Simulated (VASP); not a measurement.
**What spin-orbit coupling changes in TaN**

Aim: run bands, DOS and a relaxation of TaN twice, without and with spin-orbit coupling. All runs use PBE. Left out of this account: 1 further run (fields: a reference on another mesh). The start is a computed cell from the Materials Project.

Calculated with VASP 6.6.1; PBE; plane waves and PAW (Ta_pv, N), in the first sound run; inputs show where later runs differ.

Report form: the programs' logs are mostly left out.

**1. The structure**

The structure is cubic, space group Fm-3m (No. 225). The conventional cell has a = 4.423 Å, b = 4.423 Å, c = 4.423 Å, α = 90.00°, β = 90.00°, γ = 90.00°. Nearest to Ta lie 6 N at 2.21 Å. N has 6 Ta at 2.21 Å nearest. Farther neighbours and most contacts between anions are not listed.

**2. Band structure (PBE)**

Levels along the symmetry lines show where the bands peak and cross; KPOINTS_OPT computes them in the converged potential. PBE, the usual starting point, adds the gradient of the density.

File INCAR:

```
SYSTEM = TaN
PREC = Accurate
ENCUT = 520
EDIFF = 1E-06
NELM = 100
ISMEAR = -1
SIGMA = 0.05
LREAL = .FALSE.
ALGO = Normal
GGA = PE
NBANDS = 20
LASPH = .TRUE.
LORBIT = 11
LWAVE = .FALSE.
LCHARG = .FALSE.
KPAR = 2
```

File POSCAR:

```
TaN
1.0
    0.0000000000      2.2113230000      2.2113230000
    2.2113230000      0.0000000000      2.2113230000
    2.2113230000      2.2113230000      0.0000000000
Ta N
1 1
Direct
    0.5000000000      0.5000000000      0.5000000000
    0.0000000000      0.0000000000      0.0000000000
```

File KPOINTS:

```
Automatic mesh
0
Gamma
13 13 13
0 0 0
```

File KPOINTS_OPT:

```
Line mode
16
Line-mode
Reciprocal
  0.00000000   0.00000000   0.00000000 GAMMA
  0.50000000   0.00000000   0.50000000 X

  0.50000000   0.00000000   0.50000000 X
  0.50000000   0.25000000   0.75000000 W

  0.50000000   0.25000000   0.75000000 W
  0.37500000   0.37500000   0.75000000 K

  0.37500000   0.37500000   0.75000000 K
  0.00000000   0.00000000   0.00000000 GAMMA

  0.00000000   0.00000000   0.00000000 GAMMA
  0.50000000   0.50000000   0.50000000 L

  0.50000000   0.50000000   0.50000000 L
  0.62500000   0.25000000   0.62500000 U

  0.62500000   0.25000000   0.62500000 U
  0.50000000   0.25000000   0.75000000 W

  0.50000000   0.25000000   0.75000000 W
  0.50000000   0.50000000   0.50000000 L

  0.50000000   0.50000000   0.50000000 L
  0.37500000   0.37500000   0.75000000 K

  0.62500000   0.25000000   0.62500000 U
  0.50000000   0.00000000   0.50000000 X
```

The projector-augmented-wave data sets are Ta_pv and N (PBE family, release 64).

Command:

```sh
$ mpirun -np 2 vasp_std
```

Run time: 9 s. Hardware: 2 MPI ranks of Intel Xeon 6975P-C (Granite Rapids), shared host; peak memory 0.34 GiB.

Spin-orbit coupling is off here; with elements this heavy it splits and shifts levels by tenths of an eV or more.

This step gave:

| Item | Value |
| --- | --- |
| SCF cycles | 12 |
| electrons | 16 |
| bands | 20 |
| irreducible k-points | 84 |
| symmetry operations | 48 |
| free energy (TOTEN) | -21.84 eV |
| energy at zero smearing | -21.83 eV |
| Fermi energy | 9.400 eV |
| pressure | -0.5469 GPa |
| metallic | yes |

The electronic bands at the labelled points (eV, zero at the Fermi level; # counts the bands kept):

```
          point      #1     #2     #3     #4     #5     #6    #7    #8
              Γ   -3.82  -3.82  -3.82  -2.10  -2.10  -2.10  0.02  0.02
0.47 of the way   -7.93  -4.87  -4.87  -3.89   0.82   1.27  1.27  2.06
              X   -6.65  -5.40  -4.64  -4.64   2.02   3.40  3.40  4.31
0.47 of the way   -6.73  -6.26  -6.05  -3.05   2.43   3.01  3.41  4.67
              W   -7.40  -6.76  -6.76  -0.23  -0.23   3.42  3.87  4.36
0.47 of the way   -7.51  -6.80  -6.49  -1.47   1.07   3.23  4.04  4.59
              K   -7.65  -6.80  -6.14  -2.23   2.36   2.45  4.37  4.86
0.47 of the way   -8.53  -6.95  -6.22  -0.46  -0.11   1.59  2.09  5.82
              Γ   -3.82  -3.82  -3.82  -2.10  -2.10  -2.10  0.02  0.02
0.53 of the way   -7.91  -6.40  -6.40  -0.67  -0.24  -0.24  4.12  4.12
              L  -10.28  -7.50  -7.50   1.80   1.80   1.89  3.72  7.31
0.53 of the way   -9.24  -7.10  -7.01  -0.20   1.69   1.87  5.01  6.51
              U   -7.65  -6.80  -6.14  -2.23   2.36   2.45  4.37  4.86
0.47 of the way   -7.54  -6.80  -6.43  -1.63   1.25   3.16  4.10  4.63
              W   -7.40  -6.76  -6.76  -0.23  -0.23   3.42  3.87  4.36
0.47 of the way   -8.95  -7.02  -6.91   0.08   0.49   2.58  4.87  5.99
              L  -10.28  -7.50  -7.50   1.80   1.80   1.89  3.72  7.31
0.53 of the way   -9.24  -7.10  -7.01  -0.20   1.69   1.87  5.01  6.51
              K   -7.65  -6.80  -6.14  -2.23   2.36   2.45  4.37  4.86
      jump to U   -7.65  -6.80  -6.14  -2.23   2.36   2.45  4.37  4.86
0.53 of the way   -6.70  -6.21  -5.11  -3.88   2.80   3.13  3.18  4.52
              X   -6.65  -5.40  -4.64  -4.64   2.02   3.40  3.40  4.31
```

Of the projections kept (Ta, N), the largest for each band there; the rest of the weight can lie on other orbitals:

```
point       #1       #2      #3       #4       #5       #6       #7       #8
    Γ   N 0.96   N 0.96  N 0.96  Ta 1.00  Ta 1.00  Ta 1.00  Ta 1.00  Ta 1.00
    X   N 0.69  Ta 1.00  N 0.87   N 0.87  Ta 1.00  Ta 1.00  Ta 1.00  Ta 0.75
    W   N 0.60   N 0.55  N 0.55  Ta 0.69  Ta 0.69  Ta 1.00  Ta 0.84  Ta 0.97
    K   N 0.51   N 0.61  N 0.65  Ta 0.74  Ta 0.77  Ta 1.00  Ta 0.85  Ta 0.83
    Γ   N 0.96   N 0.96  N 0.96  Ta 1.00  Ta 1.00  Ta 1.00  Ta 1.00  Ta 1.00
    L  Ta 0.56   N 0.53  N 0.53  Ta 0.94  Ta 0.94  Ta 0.69  Ta 0.73  Ta 0.67
```

There is no gap at this level.

**3. Bands along the symmetry lines (PBE + SOC)**

This step: PBE, spin-orbit coupling; plane waves and PAW (Ta_pv, N) (VASP 6.6.1).

Levels along the symmetry lines show where the bands peak and cross; KPOINTS_OPT computes them in the converged potential. Spin-orbit coupling needs spinors and the noncollinear program, where each band holds one electron.

Changes to INCAR since step 2:

```diff
@@ -10,4 +10,9 @@
 GGA = PE
-NBANDS = 20
+LNONCOLLINEAR = .TRUE.
+MAGMOM = 0 0 0 0 0 0
+NBANDS = 28
+GGA_COMPAT = .FALSE.
 LASPH = .TRUE.
+LSORBIT = .TRUE.
+LMAXMIX = 4
 LORBIT = 11
```

POSCAR is that of step 2.

KPOINTS is that of step 2.

KPOINTS_OPT is that of step 2.

Command:

```sh
$ mpirun -np 2 vasp_ncl
```

The job ended after 36 s (2 MPI ranks; peak memory 0.57 GiB; 70 s of CPU time).

This step gave:

| Property | Result |
| --- | --- |
| SCF cycles | 13 |
| bands | 28 |
| free energy (TOTEN) | -22.51 eV |
| energy at zero smearing | -22.50 eV |
| Fermi energy | 9.364 eV |
| pressure | 0.1187 GPa |

On-site spin-orbit energy by atom:

```
atom  on-site spin-orbit energy (eV)
 Ta1                           -1.33
  N2                            0.00
```

The electronic bands at the labelled points (eV, zero at the Fermi level; # counts the bands kept):

```
          point     #7     #8     #9    #10    #11    #12   #13   #14
              Γ  -2.23  -2.23  -2.23  -2.23  -1.86  -1.86  0.08  0.08
0.47 of the way  -3.87  -3.87   0.79   0.79   1.11   1.11  1.48  1.48
              X  -4.39  -4.39   2.00   2.00   3.09   3.09  3.66  3.66
0.47 of the way  -3.00  -3.00   2.38   2.38   2.92   2.92  3.55  3.55
              W  -0.28  -0.28  -0.14  -0.14   3.25   3.25  4.09  4.09
0.47 of the way  -1.45  -1.45   1.07   1.07   3.14   3.14  4.19  4.19
              K  -2.21  -2.21   2.22   2.22   2.56   2.56  4.46  4.46
0.47 of the way  -0.48  -0.48  -0.08  -0.08   1.63   1.63  2.13  2.13
              Γ  -2.23  -2.23  -2.23  -2.23  -1.86  -1.86  0.08  0.08
0.53 of the way  -0.72  -0.72  -0.27  -0.27  -0.10  -0.10  4.14  4.14
              L   1.66   1.66   1.73   1.73   2.14   2.14  3.76  3.76
0.53 of the way  -0.19  -0.19   1.61   1.61   1.98   1.98  5.06  5.06
              U  -2.21  -2.21   2.22   2.22   2.56   2.56  4.46  4.46
0.47 of the way  -1.61  -1.61   1.25   1.25   3.09   3.09  4.23  4.23
              W  -0.28  -0.28  -0.14  -0.14   3.25   3.25  4.09  4.09
0.47 of the way   0.08   0.08   0.51   0.51   2.58   2.58  4.93  4.93
              L   1.66   1.66   1.73   1.73   2.14   2.14  3.76  3.76
0.53 of the way  -0.19  -0.19   1.61   1.61   1.98   1.98  5.06  5.06
              K  -2.21  -2.21   2.22   2.22   2.56   2.56  4.46  4.46
      jump to U  -2.21  -2.21   2.22   2.22   2.56   2.56  4.46  4.46
0.53 of the way  -3.83  -3.83   2.73   2.73   2.89   2.89  3.45  3.45
              X  -4.39  -4.39   2.00   2.00   3.09   3.09  3.66  3.66
```

Of the projections kept (Ta, N), the largest for each band there; the rest of the weight can lie on other orbitals:

```
point       #7       #8       #9      #10      #11      #12      #13      #14
    Γ  Ta 1.00  Ta 1.00  Ta 1.00  Ta 1.00  Ta 1.00  Ta 1.00  Ta 1.00  Ta 1.00
    X   N 0.87   N 0.87  Ta 1.00  Ta 1.00  Ta 0.98  Ta 0.98  Ta 1.00  Ta 1.00
    W  Ta 0.68  Ta 0.68  Ta 0.70  Ta 0.70  Ta 0.96  Ta 0.96  Ta 0.88  Ta 0.88
    K  Ta 0.74  Ta 0.74  Ta 0.87  Ta 0.87  Ta 0.91  Ta 0.91  Ta 0.85  Ta 0.85
    Γ  Ta 1.00  Ta 1.00  Ta 1.00  Ta 1.00  Ta 1.00  Ta 1.00  Ta 1.00  Ta 1.00
    L  Ta 0.85  Ta 0.85  Ta 0.93  Ta 0.93  Ta 0.81  Ta 0.81  Ta 0.73  Ta 0.73
```

There is no gap at this level. Without the coupling there was no gap either. The run took 4 times the core time, with 28 spinor bands against 20.

Of the bands kept, 6 cross the Fermi level on this path (spinor bands, one electron each).

**4. Total and projected DOS (PBE)**

This step: PBE; plane waves and PAW (Ta_pv, N) (VASP 6.6.1).

Here the states are counted by energy and projected on the atoms.

File INCAR:

```
SYSTEM = TaN
PREC = Accurate
ENCUT = 520
EDIFF = 1E-06
NELM = 100
ISMEAR = -5
SIGMA = 0.05
LREAL = .FALSE.
ALGO = Normal
GGA = PE
NBANDS = 20
LASPH = .TRUE.
LORBIT = 11
LWAVE = .FALSE.
LCHARG = .FALSE.
KPAR = 2
NEDOS = 2001
```

POSCAR is that of step 3.

KPOINTS is that of step 3.

Command:

```sh
$ mpirun -np 2 vasp_std
```

Wall time 5.6 s (2 MPI ranks); peak memory 0.3 GiB.

With tetrahedra the forces and stress of a metal are not exact derivatives of the energy.

Numbers from this step:

| Property | Result |
| --- | --- |
| SCF cycles | 12 |
| bands | 20 |
| free energy (TOTEN) | -21.83 eV |
| Fermi energy | 9.344 eV |
| pressure | -0.5656 GPa |
| DOS at the Fermi level | 0.7401 states/eV/cell |

The density of states has structure finer than the step of the table below, so its rows give means over 1 eV, whole bins alone (the curve runs from -12.0 to 7.90 eV). Peaks (eV: height): total -6.7: 4.43, 1.9: 2.43, 4.7: 1.69; Ta d -6.7: 0.826, 1.9: 1.72, 3.4: 1.47, 4.7: 0.86; N p -6.7: 1.65, 7.3: 0.274; Ta s -8.9: 0.104, 3.4: 0.0577, 4.6: 0.0665; N s 4.6: 0.160.

States under -12.0 eV and over 7.9 eV are left out. Density of states against energy, zero at the Fermi level; means over each step; values in states/eV/cell:

```
energy (eV)  total    Ta d     N p     Ta s      N s     Ta p
        -11      0       0       0        0        0        0
        -10  0.123  0.0195  0.0332   0.0180   9.3e-4  0.00129
         -9  0.686   0.111   0.204   0.0806  0.00739   0.0146
         -8  0.804   0.127   0.268   0.0672  0.00919   0.0326
         -7   2.49   0.574   0.948   0.0164  0.00816    0.135
         -6   1.40   0.331   0.535  0.00577  0.00427   0.0611
         -5  0.471  0.0803   0.215  0.00152  0.00118   0.0196
         -4  0.155  0.0471  0.0499   5.7e-4   2.7e-4  0.00415
         -3  0.292   0.134  0.0548  0.00184   9.3e-4  0.00297
         -2  0.500   0.269  0.0696  0.00379  0.00237  0.00182
         -1  0.705   0.395  0.0947  0.00662  0.00497  0.00202
          0  0.788   0.478  0.0919  0.00686  0.00652  0.00336
          1   1.21   0.823   0.119   0.0110   0.0102  0.00435
          2   1.99    1.43   0.192   0.0273   0.0278  0.00550
          3   1.60    1.16   0.121   0.0422   0.0490   0.0104
          4   1.08   0.587   0.107   0.0494    0.101   0.0331
          5   1.12   0.551   0.137   0.0419   0.0893   0.0577
          6  0.675   0.336   0.141   0.0154   0.0185   0.0354
          7  0.712   0.323   0.183   0.0482  0.00529   0.0252
```

Of the states within 0.3 eV of the Fermi level, the largest shares in the PAW spheres are Ta d 61 % and N p 12 %. The rest lies in smaller channels or between the spheres.

**5. Total and projected DOS (PBE + SOC)**

This step: PBE, spin-orbit coupling; plane waves and PAW (Ta_pv, N) (VASP 6.6.1).

Changes to INCAR since step 4:

```diff
@@ -10,4 +10,9 @@
 GGA = PE
-NBANDS = 20
+LNONCOLLINEAR = .TRUE.
+MAGMOM = 0 0 0 0 0 0
+NBANDS = 28
+GGA_COMPAT = .FALSE.
 LASPH = .TRUE.
+LSORBIT = .TRUE.
+LMAXMIX = 4
 LORBIT = 11
```

POSCAR is that of step 4.

KPOINTS is that of step 4.

Command:

```sh
$ mpirun -np 2 vasp_ncl
```

It took 18 s on 2 MPI ranks; peak memory 0.47 GiB.

Numbers from this step:

| Item | Value |
| --- | --- |
| SCF cycles | 13 |
| bands | 28 |
| free energy (TOTEN) | -22.51 eV |
| Fermi energy | 9.311 eV |
| pressure | 0.1320 GPa |
| DOS at the Fermi level | 0.7513 states/eV/cell |

On-site spin-orbit energy by atom:

```
atom  on-site spin-orbit energy (eV)
 Ta1                           -1.33
  N2                            0.00
```

The density of states has structure finer than the step of the table below, so its rows give means over 0.5 eV, whole bins alone (the curve runs from -12.0 to 7.91 eV). Peaks (eV: height): total -6.83: 3.96, 2.05: 2.47, 3.03: 2.07, 4.71: 1.66; Ta d 2.05: 1.77, 3.03: 1.57, 3.56: 1.05, 4.80: 0.880; N p -6.83: 1.50, 7.38: 0.278; Ta s -8.87: 0.102, 4.80: 0.0597; N s 4.71: 0.164.

States under -12.0 eV and over 7.9 eV are left out. The density of states by energy, zero at the Fermi level; means over each step; values in states/eV/cell:

```
energy (eV)   total    Ta d     N p     Ta s      N s     Ta p
      -10.5       0       0       0        0        0        0
      -10.0  0.0934  0.0148  0.0247   0.0142   6.0e-4   6.7e-4
       -9.5   0.318  0.0507  0.0874   0.0438  0.00294  0.00457
       -9.0   0.698   0.114   0.206   0.0841  0.00725   0.0140
       -8.5   0.914   0.149   0.286   0.0933   0.0106   0.0268
       -8.0   0.880   0.140   0.293   0.0716  0.00992   0.0372
       -7.5   0.771   0.151   0.277   0.0345  0.00611   0.0358
       -7.0    2.69   0.649    1.03   0.0156  0.00926    0.133
       -6.5    2.59   0.591   0.976   0.0103  0.00792    0.150
       -6.0    1.44   0.340   0.547  0.00603  0.00448   0.0662
       -5.5   0.916   0.203   0.368  0.00361  0.00263   0.0378
       -5.0   0.519  0.0854   0.239  0.00166  0.00126   0.0227
       -4.5   0.153  0.0243  0.0733   3.1e-4   3.0e-4  0.00503
       -4.0   0.157  0.0421  0.0552   5.1e-4   2.4e-4  0.00509
       -3.5   0.208  0.0825  0.0487  0.00112   5.3e-4  0.00386
       -3.0   0.290   0.131  0.0564  0.00184   9.3e-4  0.00321
       -2.5   0.386   0.191  0.0643  0.00277  0.00157  0.00249
       -2.0   0.517   0.279  0.0720  0.00389  0.00248  0.00193
       -1.5   0.591   0.326  0.0800  0.00525  0.00363  0.00180
       -1.0   0.688   0.386  0.0930  0.00656  0.00494  0.00201
       -0.5   0.811   0.468   0.106  0.00768  0.00637  0.00273
        0.0   0.757   0.463  0.0856  0.00686  0.00657  0.00326
        0.5   0.905   0.585  0.0970  0.00704  0.00662  0.00395
        1.0    1.21   0.824   0.122   0.0105  0.00945  0.00424
        1.5    1.65    1.17   0.160   0.0183   0.0179  0.00521
        2.0    2.12    1.52   0.210   0.0285   0.0299  0.00609
        2.5    1.70    1.24   0.148   0.0316   0.0357  0.00645
        3.0    1.61    1.18   0.117   0.0403   0.0529   0.0100
        3.5    1.07   0.684  0.0967   0.0458   0.0582   0.0154
        4.0    1.12   0.635   0.106   0.0538   0.0933   0.0281
        4.5    1.35   0.657   0.140   0.0515    0.131   0.0677
        5.0    1.22   0.623   0.139   0.0454    0.101   0.0614
        5.5   0.727   0.364   0.128   0.0245   0.0336   0.0360
        6.0   0.676   0.335   0.141   0.0151   0.0181   0.0360
        6.5   0.692   0.351   0.163   0.0105   0.0101   0.0337
        7.0   0.612   0.270   0.155   0.0503  0.00475   0.0210
        7.5   0.809   0.319   0.210   0.0783  0.00425   0.0302
```

The DOS at the Fermi level goes from 0.740 to 0.751 states/eV/cell, a number that is sensitive to the mesh. The run took 3.3 times the core time, with 28 spinor bands against 20. Of the states within 0.3 eV of the Fermi level, the largest shares in the PAW spheres are Ta d 61 % and N p 11 %. The rest lies in smaller channels or between the spheres.

**6. Relaxing cell and atoms (PBE)**

This step: PBE; plane waves and PAW (Ta_pv, N) (VASP 6.6.1).

Last, the cell itself: ISIF = 3 frees volume, shape and positions, first without the coupling.

File INCAR:

```
SYSTEM = TaN
PREC = Accurate
ENCUT = 520
EDIFF = 1E-06
NELM = 100
ISMEAR = -1
SIGMA = 0.05
LREAL = .FALSE.
ALGO = Normal
GGA = PE
NBANDS = 14
LASPH = .TRUE.
LORBIT = 11
LWAVE = .FALSE.
LCHARG = .FALSE.
KPAR = 2
IBRION = 2
NSW = 60
ISIF = 3
EDIFFG = -0.01
```

POSCAR is that of step 5.

KPOINTS is that of step 5.

Command:

```sh
$ mpirun -np 2 vasp_std
```

Wall time 8.2 s (2 MPI ranks); peak memory 0.3 GiB.

The run keeps the 48 symmetry operations of its start, so it cannot find a distortion of lower symmetry.

Little changed from the start: no atom moved by 0.005 Å and no cell edge by 0.1 %.

This step gave:

- bands: 14
- free energy (TOTEN): -21.84 eV
- energy at zero smearing: -21.83 eV
- Fermi energy: 9.418 eV
- pressure: 0.08724 GPa
- SCF cycles over all ionic steps: 22

It ends with forces that vanish by symmetry and a pressure of 0.09 GPa.

**7. Full relaxation (PBE + SOC)**

This step: PBE, spin-orbit coupling; plane waves and PAW (Ta_pv, N) (VASP 6.6.1).

The same relaxation with spinors and spin-orbit coupling.

Changes to INCAR since step 6:

```diff
@@ -10,4 +10,9 @@
 GGA = PE
-NBANDS = 14
+LNONCOLLINEAR = .TRUE.
+MAGMOM = 0 0 0 0 0 0
+NBANDS = 28
+GGA_COMPAT = .FALSE.
 LASPH = .TRUE.
+LSORBIT = .TRUE.
+LMAXMIX = 4
 LORBIT = 11
```

POSCAR is that of step 6.

KPOINTS is that of step 6.

Command:

```sh
$ mpirun -np 2 vasp_ncl
```

Elapsed: 18 s, on 2 MPI ranks; peak memory 0.47 GiB.

Little changed from the start: no atom moved by 0.005 Å and no cell edge by 0.1 %.

This step gave:

- bands: 28
- free energy (TOTEN): -22.51 eV
- energy at zero smearing: -22.50 eV
- Fermi energy: 9.364 eV
- pressure: 0.1187 GPa
- SCF cycles over all ionic steps: 13

On-site spin-orbit energy by atom:

```
atom  on-site spin-orbit energy (eV)
 Ta1                           -1.33
  N2                            0.00
```

The cell ends at 10.81 Å³/atom, +0.2 % from the run without the coupling. The run took 2.2 times the core time, with 28 spinor bands against 14.

**8. Side by side**

```
                               quantity  without  with spin-orbit coupling
                               gap (eV)     none                      none
                    core minutes, bands      0.3                       1.2
DOS at the Fermi level (states/eV/cell)    0.740                     0.751
                      core minutes, DOS     0.19                      0.61
               relaxed volume (Å³/atom)    10.80                     10.81
               core minutes, relaxation     0.27                      0.61
```

**9. Summary of results**

```
gap (eV), without → with                                : none → none
DOS at the Fermi level (states/eV/cell), without → with : 0.740 → 0.751
relaxed volume (Å³/atom), without → with                : 10.80 → 10.81
```

What this shows: TaN has no gap with or without spin-orbit coupling. The relaxed volume moves by +0.2 %. The spinor runs cost 2.2 to 4 times as much, on a shared host.

[Lines on the potential files, build, host, timing and source positions are cut from VASP's logs without a mark.]

[Logs are printed without paths, hosts, clocks, repeated set-up lines and the standing remarks that a program may print on its own settings, such as how far it seeks lower states.]

[Hosts, paths, dates, database ids (printed as entryN), source tags and the programs' standing remarks are cut or masked in the printed files.]

[A measured line is paired with the nearest computed mode of its activity, which favours agreement.]

[In band tables of VASP the shares of atoms and orbitals are scaled to a sum of 1 inside the atoms' spheres.]
